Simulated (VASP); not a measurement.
# The (1 0 0) face of CdAu in VASP, part 2 of 2

Aim: model the (1 0 0) face of CdAu by a slab and find how far its highest filled level lies below the vacuum. The start is a cell from a database of measured crystal structures.

VASP 6.6.1, plane waves and PAW; the level of theory is named at each step.

So far. Step 3 (Relaxing the slab): The run ended after 18 ionic steps, 0.042 eV below its first step, once the forces on the free atoms met EDIFFG = -0.03. Step 4 (Potential and states of the slab): The vacuum level lies 4.68 eV above the Fermi level at the upper face; the two faces differ by 0.06 eV, the step that the slab's dipole of -0.005 e·Å makes.

## (5) Tunnelling image, filled states within 0.5 eV

A partial density over this window, at constant height above the top atom, is the Tersoff-Hamann picture of a tunnelling image.

Contents of INCAR:

```
SYSTEM = CdAu
PREC = Normal
ENCUT = 300
EDIFF = 1E-05
NELM = 120
ISMEAR = 1
SIGMA = 0.1
LREAL = .FALSE.
ALGO = Fast
GGA = PS
NBANDS = 102
LWAVE = .FALSE.
LCHARG = .FALSE.
ISTART = 1
LPARD = .TRUE.
NBMOD = -3
EINT = -0.5 0
LSEPB = .FALSE.
LSEPK = .FALSE.
```

Contents of POSCAR:

```
CdAu
1.0
    3.1540000000      0.0000000000      0.0000000000
    0.0000000000      4.8644000000      0.0000000000
    0.0000000000      0.0000000000     26.9112500000
Cd Au
6 6
Direct
    0.0000000000      0.3120000000      0.2786938500
    0.0000000000      0.6880000000      0.3672163100
    0.0000000000      0.3120000000      0.4557387700
    0.0000000000      0.7073454369      0.5441995068
    0.0000000000      0.2942775217      0.6324664963
    0.0000000000      0.6990143113      0.7253163562
    0.5000000000      0.8120000000      0.2786938500
    0.5000000000      0.1880000000      0.3672163100
    0.5000000000      0.8120000000      0.4557387700
    0.5000000000      0.1997626638      0.5441975540
    0.5000000000      0.7961866974      0.6331221375
    0.5000000000      0.1994623807      0.7197289409
```

Contents of KPOINTS:

```
Automatic mesh
0
Gamma
6 4 1
0 0 0
```

PAW data sets: Cd and Au (PBE family, release 64).

The run starts from files that an earlier step left in the folder.

The run is started by

```
mpirun -np 2 vasp_std
```

Elapsed: 3.8 s, on 2 MPI ranks of AMD EPYC 7R43, shared host; 6.4 s of CPU time.

Local density of states in the window along a and b. Constant height, 2.5 Å above the top atom.

Ten even steps from '0' (3.15 × 1e-4 e/Å³) to '9' (5.87 × 1e-4 e/Å³), each cell a mean:
```
6666665554444444444455566666
7777666554444333444455666777
8888776654443333344456677888
9998876654433333334456678899
9999876654433222334456678999
9999876654332222233456678999
9998876543322111223345678899
8887765443211111112344567788
7776654332110000011233456677
6665543321100000001123345566
5544433211000000000112334445
4433322211000000000112223334
3333222111100000001111222333
3332222211111111111112222233
3333222222222222222222222333
3333333333333333333333333333
3333333333444444444333333333
4444444444444444444444444444
4444444444455555554444444444
4444444555555555555555444444
5555555555544555445555555555
5555555554444444444455555555
```
Columns: along a (fractional) from 0 to 0.964; rows upwards: along b (fractional) from 0 to 0.979.

Partial charge density in the cb plane at fractional x = 0.000, with atoms of Cd within 0.2 Å of it. It is the smooth field of the valence electrons, not physical close to the nuclei.

Ten steps, logarithmic in the rise over the least value, from '0' (0.00 × 1e-2 Å⁻³) to '9' (1.50 × 1e-2 Å⁻³), each cell a mean:
```
00000000000012356899999877777777788877777777
00000000000012356899999888777777788887778887
00000000000012356789999988887788888887789888
00000000000012346789999998888888888888899898
00000000000012346789999998788889998888888789
00000000000012346789999999888889999988889899
00000000000012356899999999887889999888899999
00000000000012357898888888877789888888888998
00000000000012457897688777776678889987888888
00000000000012457898798777776678899877888888
00000000000012457899998767777677788777888878
00000000000012457899998766777777777777788877
00000000000012356899998766777777777777788877
```
Columns run along c (16.0 Å, from fractional 0.00 to 0.59 of the cell), rows up along b (4.9 Å). Atoms in or near the plane, at fractional coordinates: Cd at (0.28, 0.31), Cd at (0.37, 0.69), Cd at (0.46, 0.31), Cd at (0.54, 0.71).

Shared out to the nearest atoms, the partial charge density has 57 % on Au; its largest share on one atom is 11 % (Au7), and it takes 9 of the 12 atoms to pass 80 %.

Between its 5th and 95th percentile the partial density varies by a factor of 1.6, which sets the contrast of the image.

## (6) Tunnelling image, empty states within 0.5 eV

INCAR: that of step 5 with these lines changed.

```diff
@@ -16,3 +16,3 @@
 NBMOD = -3
-EINT = -0.5 0
+EINT = 0 0.5
 LSEPB = .FALSE.
```

POSCAR is that of step 5.

KPOINTS is that of step 5.

The WAVECAR or CHGCAR of an earlier step is read.

The run is started by

```
mpirun -np 2 vasp_std
```

Elapsed: 4.4 s, on 2 MPI ranks.

Local density of states in the window along a and b. Constant height, 2.5 Å above the top atom.

Ten even steps from '0' (4.25 × 1e-4 e/Å³) to '9' (7.33 × 1e-4 e/Å³), each cell a mean:
```
1111111111111111111111111111
2222222211111111111112222222
4444433322221111122223334444
6665554433322222223334455566
8877765544333333333445567778
9998877655444333444556778899
9999887765544444445567788999
9999887765544444445567788999
9988877665544444445566778889
8777766655444444444556667777
6666655544444444444445556666
4444444444444444444444444444
3333333333344444443333333333
2222233333344444443333332222
1111222333444444444333222111
1111122233444444444332221111
0000112233444444444332211000
0000011223344444443322110000
0000011122333444333221110000
0000001112223333322211100000
0000001111222222222111100000
0000011111111111111111110000
```
Columns: along a (fractional) from 0 to 0.964; rows upwards: along b (fractional) from 0 to 0.979.

Partial charge density in the cb plane at fractional x = 0.000, with atoms of Cd within 0.2 Å of it. It is the smooth field of the valence electrons, not physical close to the nuclei.

Ten even steps from '0' (0.00 × 1e-2 Å⁻³) to '9' (1.05 × 1e-2 Å⁻³), each cell a mean:
```
00000000000000012233211245665433221223456653
00000000000000012232111246666643211134677764
00000000000000012232100246435664322246764465
00000000000000012333211258425765444456875685
00000000000000012344322367425776666666777776
00000000000000012456654468656887777777766666
00000000000000013577654568889887666677777777
00000000000000014796234457888777777777777777
00000000000000024893045245555557976987655566
00000000000000014795254233322346744776533345
00000000000000013576332223211235666665321234
00000000000000012455422233321223566554322233
00000000000000012344322234443223333333333333
```
Columns run along c (16.0 Å, from fractional 0.00 to 0.59 of the cell), rows up along b (4.9 Å). Atoms in or near the plane, at fractional coordinates: Cd at (0.28, 0.31), Cd at (0.37, 0.69), Cd at (0.46, 0.31), Cd at (0.54, 0.71).

Shared out to the nearest atoms, the partial charge density (by size) has 53 % on Au; its largest share on one atom is 10 % (Au10), and it takes 10 of the 12 atoms to pass 80 %.

Between its 5th and 95th percentile the partial density varies by a factor of 1.6, which sets the contrast of the image.

## (7) The slab in a field, field -0.1

A field across the slab, with the atoms held, gives the electronic response: the dipole changes linearly with the field, and the energy has a linear term from the slab's own dipole and a quadratic one from its polarisability.

Contents of INCAR:

```
SYSTEM = CdAu
PREC = Normal
ENCUT = 300
EDIFF = 1E-06
NELM = 120
ISMEAR = 1
SIGMA = 0.1
LREAL = .FALSE.
ALGO = Fast
GGA = PS
NBANDS = 85
LORBIT = 11
LWAVE = .FALSE.
LCHARG = .FALSE.
KPAR = 2
IDIPOL = 3
LDIPOL = .TRUE.
DIPOL = 0.5 0.5 0.5
EFIELD = -0.1
LVHAR = .TRUE.
```

POSCAR is that of step 6.

KPOINTS is that of step 6.

The run is started by

```
mpirun -np 2 vasp_std
```

Run time: 2.1 min. Hardware: 2 MPI ranks; peak memory 0.48 GiB.

Numbers from this step:

- electronic cycles: 25
- free energy (TOTEN): -31.35 eV
- energy at zero smearing: -31.35 eV
- Fermi energy: 1.048 eV
- dipole moment: 0, 0, -0.1344 e·Å

Zero at the Fermi level. Planar average of the electrostatic potential against height:

```csv
height (Å),planar average of the electrostatic potential (eV)
0.0,4.71
0.5,4.21
1.0,4.26
1.5,4.31
2.0,4.36
2.5,4.41
3.0,4.46
3.5,4.50
4.0,4.55
4.5,4.58
5.0,4.58
5.5,4.42
6.0,3.69
6.5,0.803
7.0,-7.39
7.5,-11.9
8.0,-7.59
8.5,-0.336
9.0,-1.81
9.5,-9.71
10.0,-12.1
10.5,-6.03
11.0,0.188
11.5,-3.59
12.0,-11.1
12.5,-11.3
13.0,-4.03
13.5,0.217
14.0,-5.57
14.5,-12.0
15.0,-10.0
15.5,-2.21
16.0,-0.284
16.5,-7.41
17.0,-12.3
17.5,-8.46
18.0,-0.670
18.5,-1.04
19.0,-8.95
19.5,-11.6
20.0,-5.72
20.5,1.38
21.0,3.80
21.5,4.49
22.0,4.71
22.5,4.80
23.0,4.87
23.5,4.92
24.0,4.97
24.5,5.02
25.0,5.07
25.5,5.12
26.0,5.17
26.5,5.21
```

Force by atom:

```csv
atom,x (eV/Å),y (eV/Å),z (eV/Å),size
Cd1,0.000,-0.082,-0.313,0.323
Cd2,0.000,0.274,0.012,0.274
Cd3,0.000,-0.219,0.066,0.229
Cd4,0.000,-0.003,0.000,0.003
Cd5,0.000,-0.026,0.000,0.026
Cd6,0.000,0.028,0.019,0.034
Au7,0.000,-0.048,0.113,0.123
Au8,0.000,-0.046,0.151,0.157
Au9,0.000,0.092,-0.079,0.121
Au10,0.000,0.031,0.006,0.032
Au11,0.000,0.002,0.018,0.019
Au12,0.000,-0.004,0.006,0.007
```

VASP counts the dipole in electrons times Å, so a positive number points the physical dipole along −c. A positive EFIELD is likewise a physical field along −c.

Energy at zero smearing: -31.35117 eV.

## (8) The slab in a field, field 0.1

INCAR: that of step 7 with these lines changed.

```diff
@@ -18,3 +18,3 @@
 DIPOL = 0.5 0.5 0.5
-EFIELD = -0.1
+EFIELD = 0.1
 LVHAR = .TRUE.
```

POSCAR is that of step 7.

KPOINTS is that of step 7.

The run is started by

```
mpirun -np 2 vasp_std
```

The job ended after 3.5 min (2 MPI ranks; peak memory 0.49 GiB).

Numbers from this step:

| Item | Value |
| --- | --- |
| Fermi energy | 1.046 eV |
| dipole moment | 0, 0, 0.1218 e·Å |

Zero at the Fermi level. Table of planar average of the electrostatic potential by height:

```
height (Å)  planar average of the electrostatic potential (eV)
       0.0                                                4.71
       0.5                                                5.29
       1.0                                                5.24
       1.5                                                5.19
       2.0                                                5.14
       2.5                                                5.09
       3.0                                                5.04
       3.5                                                4.99
       4.0                                                4.94
       4.5                                                4.87
       5.0                                                4.77
       5.5                                                4.53
       6.0                                                3.73
       6.5                                               0.812
       7.0                                               -7.39
       7.5                                               -11.9
       8.0                                               -7.58
       8.5                                              -0.333
       9.0                                               -1.81
       9.5                                               -9.71
      10.0                                               -12.1
      10.5                                               -6.03
      11.0                                               0.188
      11.5                                               -3.59
      12.0                                               -11.1
      12.5                                               -11.3
      13.0                                               -4.03
      13.5                                               0.217
      14.0                                               -5.57
      14.5                                               -12.0
      15.0                                               -10.0
      15.5                                               -2.21
      16.0                                              -0.284
      16.5                                               -7.41
      17.0                                               -12.3
      17.5                                               -8.46
      18.0                                              -0.670
      18.5                                               -1.05
      19.0                                               -8.96
      19.5                                               -11.6
      20.0                                               -5.72
      20.5                                                1.37
      21.0                                                3.75
      21.5                                                4.37
      22.0                                                4.51
      22.5                                                4.51
      23.0                                                4.47
      23.5                                                4.43
      24.0                                                4.38
      24.5                                                4.33
      25.0                                                4.28
      25.5                                                4.23
      26.0                                                4.18
      26.5                                                4.14
```

Force by atom:

```csv
atom,x (eV/Å),y (eV/Å),z (eV/Å),size
Cd1,0.000,-0.080,-0.320,0.330
Cd2,0.000,0.273,0.009,0.273
Cd3,0.000,-0.219,0.065,0.229
Cd4,0.000,-0.002,0.000,0.002
Cd5,0.000,-0.027,-0.002,0.027
Cd6,0.000,0.030,0.012,0.032
Au7,0.000,-0.050,0.125,0.134
Au8,0.000,-0.045,0.149,0.156
Au9,0.000,0.091,-0.079,0.121
Au10,0.000,0.031,0.006,0.032
Au11,0.000,0.003,0.017,0.018
Au12,0.000,-0.006,0.018,0.019
```

Energy at zero smearing: -31.34988 eV.

## (9) The slab in a field, field 0.2

INCAR: that of step 8 with these lines changed.

```diff
@@ -18,3 +18,3 @@
 DIPOL = 0.5 0.5 0.5
-EFIELD = 0.1
+EFIELD = 0.2
 LVHAR = .TRUE.
```

POSCAR is that of step 8.

KPOINTS is that of step 8.

The run is started by

```
mpirun -np 2 vasp_std
```

Elapsed: 3.4 min, on 2 MPI ranks; peak memory 0.47 GiB; 6.7 min of CPU time.

Energy at zero smearing: -31.36843 eV.

## (10) The series together

Times are for 2 MPI ranks of AMD EPYC 7R43, shared host. The runs compared:

| no. | field | electronic cycles | time | memory (GiB) |
| --- | --- | --- | --- | --- |
| 1 | -0.1 | 25 | 2.1 min | 0.48 |
| 2 | 0.1 | 25 | 3.5 min | 0.49 |
| 3 | 0.2 | 26 | 3.4 min | 0.47 |

The runs together. Table of planar average of the electrostatic potential by height:

```
height (Å)  -0.1 (eV)  0.1 (eV)  0.2 (eV)
       0.0       4.71      4.71      4.71
       0.5       4.21      5.29      5.83
       1.0       4.26      5.24      5.73
       1.5       4.31      5.19      5.63
       2.0       4.36      5.14      5.54
       2.5       4.41      5.09      5.44
       3.0       4.46      5.04      5.34
       3.5       4.50      4.99      5.24
       4.0       4.55      4.94      5.13
       4.5       4.58      4.87      5.02
       5.0       4.58      4.77      4.87
       5.5       4.42      4.53      4.59
       6.0       3.69      3.73      3.76
       6.5      0.803     0.812     0.814
       7.0      -7.39     -7.39     -7.39
       7.5      -11.9     -11.9     -11.9
       8.0      -7.59     -7.58     -7.58
       8.5     -0.336    -0.333    -0.333
       9.0      -1.81     -1.81     -1.81
       9.5      -9.71     -9.71     -9.71
      10.0      -12.1     -12.1     -12.1
      10.5      -6.03     -6.03     -6.03
      11.0      0.188     0.188     0.185
      11.5      -3.59     -3.59     -3.59
      12.0      -11.1     -11.1     -11.1
      12.5      -11.3     -11.3     -11.3
      13.0      -4.03     -4.03     -4.03
      13.5      0.217     0.217     0.215
      14.0      -5.57     -5.57     -5.57
      14.5      -12.0     -12.0     -12.0
      15.0      -10.0     -10.0     -10.0
      15.5      -2.21     -2.21     -2.21
      16.0     -0.284    -0.284    -0.286
      16.5      -7.41     -7.41     -7.41
      17.0      -12.3     -12.3     -12.3
      17.5      -8.46     -8.46     -8.46
      18.0     -0.670    -0.670    -0.672
      18.5      -1.04     -1.05     -1.05
      19.0      -8.95     -8.96     -8.96
      19.5      -11.6     -11.6     -11.6
      20.0      -5.72     -5.72     -5.72
      20.5       1.38      1.37      1.36
      21.0       3.80      3.75      3.72
      21.5       4.49      4.37      4.32
      22.0       4.71      4.51      4.41
      22.5       4.80      4.51      4.36
      23.0       4.87      4.47      4.28
      23.5       4.92      4.43      4.18
      24.0       4.97      4.38      4.08
      24.5       5.02      4.33      3.98
      25.0       5.07      4.28      3.88
      25.5       5.12      4.23      3.78
      26.0       5.17      4.18      3.68
      26.5       5.21      4.14      3.61
```

## (11) Putting the energies together

This step: slab, PBEsol; plane waves and PAW (VASP 6.6.1).

No new run; the numbers come from the runs before.

Numbers from this step:

```yaml
surface_energy_as_cut: 0.8373 J/m²
relaxation_gain: 0.04437 J/m²
surface_energy_relaxed: 0.7929 J/m²
polarisability_per_area_of_the_slab_or_monolayer: 1.201 Å
```

VASP counts both for electrons: a positive EFIELD is a field along -c, and a positive dipole, in electrons times A, points along -c. Field, by row:

```csv
EFIELD (eV/Å),dipole along z (e Å),energy change (eV)
-0.1,-0.1344,-0.007058
0,-0.004826,0
0.1,0.1218,-0.00577
0.2,0.2499,-0.02431
```

The surface energy as cut is the slab's energy at the first step, less 12 times the bulk energy an atom (-2.7421 eV), over twice the area of 15.34 Å².

The polarisability is the slope of the dipole against the field, as a volume for each unit of area.

## (12) Summary of results

```yaml
surface_energy_relaxed: 0.793 J/m²
surface_energy_as_cut: 0.837 J/m²
work_function_of_the_slab: 4.68 eV
polarisability_per_area_of_the_slab_or_monolayer: 1.20 Å
```

The work function is 4.68 eV at the upper face and 4.74 eV at the lower, which was held as cut. The surface costs 0.79 J/m²; for a metal this figure can move by about 0.1 J/m² with the k mesh. Relaxing the upper layers lowers the surface energy from 0.84 to 0.79 J/m². The value as cut is the mean over both faces, and the gain of the relaxation is booked to the faces that were free. The atom that ends on top (Cd) moved outwards by 0.11 Å. Spin-orbit coupling is left out, which matters for the heavy elements here. The cell in the plane was kept as given and was not relaxed here.

[Lines on the potential files, build, host, timing and source positions are cut from VASP's logs without a mark.]

[Logs are printed without paths, hosts, clocks, repeated set-up lines and the standing remarks that a program may print on its own settings, such as how far it seeks lower states.]

[Hosts, paths, dates, database ids (printed as entryN), source tags and the programs' standing remarks are cut or masked in the printed files.]

[In band tables of VASP the shares of atoms and orbitals are scaled to a sum of 1 inside the atoms' spheres.]

[Runs that stopped without an error message from VASP are left out.]
